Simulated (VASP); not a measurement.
# Hg4Pt (Im-3m) in VASP: notebook

Hg4Pt is run at these levels: PBEsol; tasks: single point, relaxation of cell and atoms.

Everything below comes from runs of VASP 6.6.1. Logs are shortened: lines on timing, memory, paths and dates and some standing lists are left out, and cuts for length are marked.

## 1. The cell of the first run

It takes space group Im-3m (No. 229, cubic). The conventional cell has a = 6.035 Å, b = 6.035 Å, c = 6.035 Å, α = 90.00°, β = 90.00°, γ = 90.00°. Within 3.4 Å of Hg (site symmetry -3m) lie 2 Pt at 2.61 Å and 6 Hg at 3.02 Å. Within 3.4 Å of Pt (site symmetry m-3m) lie 8 Hg at 2.61 Å.

## 2. Single point, PBEsol

Contents of INCAR:

```
SYSTEM = Hg4Pt
PREC     = Accurate       ! precision mode
ENCUT    = 500            ! plane-wave cutoff, eV
EDIFF    = 1E-6           ! SCF threshold, eV
ISMEAR   = 1              ! smearing method
SIGMA    = 0.1            ! smearing width, eV
LREAL    = .False.        ! projectors in reciprocal space
LASPH    = .True.         ! aspherical terms in the spheres
NELM     = 120            ! most SCF steps
ALGO     = Normal         ! electronic algorithm
ISIF     = 2              ! what is computed and relaxed
LWAVE    = .False.        ! write WAVECAR
LCHARG   = .False.        ! write CHGCAR
GGA      = PS             ! functional
NBANDS   = 37             ! bands
GGA_COMPAT= .False.
```

Contents of KPOINTS:

```
Automatic mesh
0
Gamma
  5 5 5
  0 0 0
```

Contents of POSCAR:

```
Hg4Pt
1.0
   -3.0175484330      3.0175484330      3.0175484330
    3.0175484330     -3.0175484330      3.0175484330
    3.0175484330      3.0175484330     -3.0175484330
Hg Pt
4 1
Direct
    0.5000000000      0.5000000000      0.5000000000
    0.5000000000      0.0000000000      0.0000000000
    0.0000000000      0.0000000000      0.5000000000
    0.0000000000      0.5000000000      0.0000000000
    0.0000000000      0.0000000000      0.0000000000
```

Potentials or basis: VASP PAW PBE potentials, release 64 (Hg, Pt).

On the command line:

```
> cat potpaw_PBE.64/Hg/POTCAR potpaw_PBE.64/Pt/POTCAR > POTCAR
> mpirun -np 1 vasp_std > vasp.out
```

OUTCAR:

```text
SYSTEM = Hg4Pt
   PREC = Accurate
   ENCUT = 500
   EDIFF = 1E-6
   ISMEAR = 1
   LREAL = .False.
   LASPH = .True.
   NELM = 120
   ISIF = 2
   GGA = PS

 ion  position               nearest neighbor table
   1  0.500  0.500  0.500-   5 2.61   5 2.61   4 3.02   2 3.02   2 3.02   4 3.02   3 3.02   3 3.02

   2  0.500  0.000  0.000-   5 2.61   5 2.61   4 3.02   1 3.02   1 3.02   3 3.02   3 3.02   4 3.02

   3  0.000  0.000  0.500-   5 2.61   5 2.61   4 3.02   1 3.02   2 3.02   4 3.02   2 3.02   1 3.02

   4  0.000  0.500  0.000-   5 2.61   5 2.61   3 3.02   1 3.02   2 3.02   3 3.02   1 3.02   2 3.02

   5  0.000  0.000  0.000-   1 2.61   2 2.61   3 2.61   4 2.61   3 2.61   4 2.61   2 2.61   1 2.61

  LATTYP: Found a body centered cubic cell.
 ALAT       =     6.0350968660

  Lattice vectors:

 A1 = (  -3.0175484330,   3.0175484330,   3.0175484330)
 A2 = (   3.0175484330,  -3.0175484330,   3.0175484330)
 A3 = (   3.0175484330,   3.0175484330,  -3.0175484330)

Analysis of symmetry for initial positions (statically):
=====================================================================
 Subroutine PRICEL returns:
 Original cell was already a primitive cell.

 Routine SETGRP: Setting up the symmetry group for a
 body centered cubic supercell.

 Subroutine GETGRP returns: Found 48 space group operations
 (whereof 48 operations were pure point group operations)
 out of a pool of 48 trial point group operations.

The static configuration has the point symmetry O_h .

Analysis of symmetry for dynamics (positions and initial velocities):
=====================================================================
 Subroutine PRICEL returns:
 Original cell was already a primitive cell.

 Routine SETGRP: Setting up the symmetry group for a
 body centered cubic supercell.

 Subroutine GETGRP returns: Found 48 space group operations
 (whereof 48 operations were pure point group operations)
 out of a pool of 48 trial point group operations.

The dynamic configuration has the point symmetry O_h .

 Subroutine INISYM returns: Found 48 space group operations
 (whereof 48 operations are pure point group operations),
 and found     1 'primitive' translations

----------------------------------------------------------------------------------------

                                     Primitive cell

  volume of cell :     109.9063

  direct lattice vectors                    reciprocal lattice vectors
[... 80 lines left out ...]
   EDIFFG = 0.1E-04   stopping-criterion for IOM
   NSW    =      0    number of steps for IOM
   IBRION =     -1    ionic relax: 0-MD 1-quasi-New 2-CG
   NFREE  =      0    steps in history (QN), initial steepest desc. (CG)
   ISIF   =      2    stress and relaxation
   ISYM   =      2    0-nonsym 1-usesym 2-fastsym
   POTIM  = 0.5000    time-step for ionic-motion
   TEBEG  =    0.0;   TEEND  =   0.0 temperature during run
   PSTRESS=    0.0 pullay stress
   NELECT =      58.0000    total number of electrons
   NUPDOWN=      -1.0000    fix difference up-down
   EMIN   =  10.00;   EMAX   =-10.00  energy-range for DOS
   EFERMI =   0.00;   METHOD = LEGACY
   ISMEAR =     1;   SIGMA  =   0.10  broadening in eV -4-tet -1-fermi 0-gaus
   EFERMI_NEDOS =   21; number of points for ismear=-14 and -15
   IALGO  =     38    algorithm
   IMIX   =      4    mixing-type and parameters
     AMIX     =   0.40;   BMIX     =  1.00
     AMIX_MAG =   1.60;   BMIX_MAG =  1.00
  volume/ion in A,a.u.               =      21.98       148.34
  Fermi-wavevector in a.u.,A,eV,Ry     =   1.322949  2.500012 23.812852  1.750195
  Thomas-Fermi vector in A             =   2.452593
   LORBIT       =      0    0 simple, 1 ext, 2 COOP (PROOUT), +10 PAW based schemes
   GGA     = PS    functional components
   LHFCALC =     F    Hartree Fock is set to
   AEXX    =    0.0000 exact exchange contribution
   IVDW    =     0    specifies the selected vdW correction
   LEPSILON=     F    determine dielectric tensor
   LRPA    =     F    only Hartree local field effects (RPA)
 non-spin polarized calculation
 Methfessel and Paxton  Order N= 1 SIGMA  =   0.10
  energy-cutoff  :      500.00
  volume of cell :      109.91
 maximum number of plane-waves:      2812
 NGX is ok and might be reduce to    40
   NGX = 19   NGY = 19   NGZ = 19

 number of electron      57.9999988 magnetization

 Free energy of the ion-electron system (eV)
  ---------------------------------------------------
  ext. energy  EPLUGINS =         0.00000000
  ---------------------------------------------------
  free energy    TOTEN  =        -9.42767205 eV

  energy without entropy =       -9.42524768  energy(sigma->0) =       -9.42686393

 E-fermi :   4.0139     XC(G=0): -11.1905

 val. band max:        3.9934792215   @ k =   0.2000   0.0000   0.0000
 cond. band min:       4.1156423641   @ k =  -0.4000   0.4000   0.4000
 fundamental gap:      0.1221631425
 Fermi energy:         4.0138843663

 k-point     1 :       0.0000    0.0000    0.0000
  band No.  band energies     occupation
      1      -6.3436      2.00000
      2      -4.8789      2.00000
      3      -4.8789      2.00000
      4      -4.8101      2.00000
      5      -4.8101      2.00000
      6      -4.8101      2.00000
[... 389 lines left out ...]
     36      11.2951      0.00000
     37      14.3536      0.00000

------------------------ aborting loop because EDIFF is reached ----------------------------------------

  FORCE on cell =-STRESS in cart. coord.  units (eV):
  Direction    XX          YY          ZZ          XY          YZ          ZX
  --------------------------------------------------------------------------------------
  -------------------------------------------------------------------------------------
  Total        7.5186595      7.5186595      7.5186595      0.0000000      0.0000000     -0.0000000
  in kB      109.6044680    109.6044680    109.6044680      0.0000000      0.0000000     -0.0000000
  external PRESSURE =     109.6044680 kB  Pullay stress =       0.0000000 kB

 VOLUME and BASIS-vectors are now :
 -----------------------------------------------------------------------------
  energy-cutoff  :      500.00
  volume of cell :      109.91
      direct lattice vectors                 reciprocal lattice vectors
    -3.017548433  3.017548433  3.017548433     0.000000000  0.165697423  0.165697423
     3.017548433 -3.017548433  3.017548433     0.165697423  0.000000000  0.165697423
     3.017548433  3.017548433 -3.017548433     0.165697423  0.165697423  0.000000000

 POSITION                                       TOTAL-FORCE (eV/Angst)
 -----------------------------------------------------------------------------------
      1.50877      1.50877      1.50877         0.000000      0.000000      0.000000
     -1.50877      1.50877      1.50877        -0.000000     -0.000000      0.000000
      1.50877      1.50877     -1.50877        -0.000000      0.000000     -0.000000
      1.50877     -1.50877      1.50877         0.000000     -0.000000      0.000000
      0.00000      0.00000      0.00000         0.000000     -0.000000      0.000000
 -----------------------------------------------------------------------------------
    total drift:                                0.000000     -0.000000      0.000000

  FREE ENERGIE OF THE ION-ELECTRON SYSTEM (eV)
  ---------------------------------------------------
  free  energy   TOTEN  =        -9.4276720528 eV

  energy  without entropy=       -9.4252476782  energy(sigma->0) =       -9.42686393
```

OSZICAR:

```text
N       E                     dE             d eps       ncg     rms          rms(c)
DAV:   1     0.483081231546E+03    0.48308E+03   -0.29020E+04   740   0.149E+03
DAV:   2     0.707986894269E+01   -0.47600E+03   -0.45822E+03   780   0.396E+02
DAV:   3    -0.100809672682E+02   -0.17161E+02   -0.17022E+02   846   0.819E+01
DAV:   4    -0.101883500914E+02   -0.10738E+00   -0.10735E+00   780   0.575E+00
DAV:   5    -0.101893556385E+02   -0.10055E-02   -0.10055E-02   818   0.558E-01    0.181E+01
DAV:   6    -0.957573601395E+01    0.61362E+00   -0.10333E+00   790   0.905E+00    0.115E+01
DAV:   7    -0.943637055609E+01    0.13937E+00   -0.51264E-01   805   0.432E+00    0.259E+00
DAV:   8    -0.943004714764E+01    0.63234E-02   -0.81162E-02   815   0.189E+00    0.473E-01
DAV:   9    -0.942768961544E+01    0.23575E-02   -0.12117E-02   788   0.782E-01    0.193E-01
DAV:  10    -0.942767590351E+01    0.13712E-04   -0.56393E-04   805   0.138E-01    0.817E-02
DAV:  11    -0.942767200018E+01    0.39033E-05   -0.14053E-04   780   0.714E-02    0.103E-02
DAV:  12    -0.942767218597E+01   -0.18579E-06   -0.13868E-05   749   0.259E-02    0.102E-02
DAV:  13    -0.942767205283E+01    0.13313E-06   -0.24088E-06   544   0.113E-02
   1 F= -.94276721E+01 E0= -.94268639E+01  d E =-.242437E-02
```

It took 54 s on 1 thread of Intel Xeon 8481C, shared host; peak memory 0.24 GiB.

What came out:

```yaml
Free_energy: -9.4277 eV
Pressure: 11.0 GPa
Band_gap_on_the_k_mesh: zero (bands 29 and 30 overlap by 0.62 eV)
```

Caveat: the cell stands under pressure; the PAW data sets were made with another functional, which shifts forces and pressure a little; spin-orbit coupling is left out, which moves the levels of the heavy elements.

## 3. Relaxation of cell and atoms, PBEsol

This run uses another cell than the first one, of 23.83 Å³/atom.

Contents of INCAR:

```
  PREC = Accurate
  ENCUT = 500
  EDIFF = 1E-7
  ISMEAR = 1
  SIGMA = 0.1
  LREAL = False
  LASPH = True
  NELM = 120
  ALGO = Normal
  ISIF = 3
  LWAVE = False
  LCHARG = False
  GGA = PS
  IBRION = 2
  NSW = 50
  EDIFFG = -0.005
  GGA_COMPAT = False
  NELMIN = 4
```

Contents of KPOINTS:

```
regular mesh
0
Gamma
  5 5 5
```

Changes to POSCAR since step 2:

```diff
@@ -2,5 +2,5 @@
 1.0
-   -3.0175484330      3.0175484330      3.0175484330
-    3.0175484330     -3.0175484330      3.0175484330
-    3.0175484330      3.0175484330     -3.0175484330
+   -3.1000500000      3.1000500000      3.1000500000
+    3.1000500000     -3.1000500000      3.1000500000
+    3.1000500000      3.1000500000     -3.1000500000
 Hg Pt
```

Potentials or basis: VASP PAW PBE potentials, release 64 (Hg, Pt).

On the command line:

```
> cat potpaw_PBE.64/Hg/POTCAR potpaw_PBE.64/Pt/POTCAR > POTCAR
> mpirun -np 1 vasp_std > vasp.out
```

Run time: 87 s. Hardware: 1 thread of Intel Xeon 8481C, shared host; peak memory 0.26 GiB.

It converged, with:

* Free energy: -9.7812 eV
* Relaxed volume: 24.26 Å³/atom
* Relaxed cell: a = 5.401 Å, b = 5.401 Å, c = 5.401 Å, α = 109.47°, β = 109.47°, γ = 109.47°
* Space group after relaxing (to 0.1 Å): Im-3m (No. 229)
* Energy gained by relaxing: 2.0 meV/atom
* Ionic steps: 3
* Pressure after relaxing: 0.0 GPa
* Band gap on the k mesh: zero (bands 29 and 30 overlap by 0.54 eV)

The path:
```
step  energy change (eV)  largest force (eV/Å)  pressure (GPa)  volume (Å³)
   1              0.0000                0.0000            1.54       119.17
   2             -0.0025                0.0000           -1.23       123.16
   3             -0.0099                0.0000            0.00       121.28
```

Final structure:
```
CELL_PARAMETERS angstrom
-3.11821 3.11821 3.11821
3.11821 -3.11821 3.11821
3.11821 3.11821 -3.11821
ATOMIC_POSITIONS crystal
Hg 0.50000 0.50000 0.50000
Hg 0.50000 0.00000 0.00000
Hg 0.00000 0.00000 0.50000
Hg 0.00000 0.50000 0.00000
Pt 0.00000 0.00000 0.00000
```

Levels at points of the mesh, in eV from the Fermi level:
```
           k point  band 26  band 27  band 28  band 29  band 30  band 31  band 32  band 33
(0.00, 0.00, 0.00)    -2.42    -0.21    -0.21    -0.21     0.90     0.90     0.90     1.47
```

Caveat: the PAW data sets were made with another functional, which shifts forces and pressure a little; spin-orbit coupling is left out, which moves the levels of the heavy elements. Zero-point motion and thermal expansion aren't in these numbers.

The gap in the log of VASP goes by the Fermi energy; the results here count the filled bands.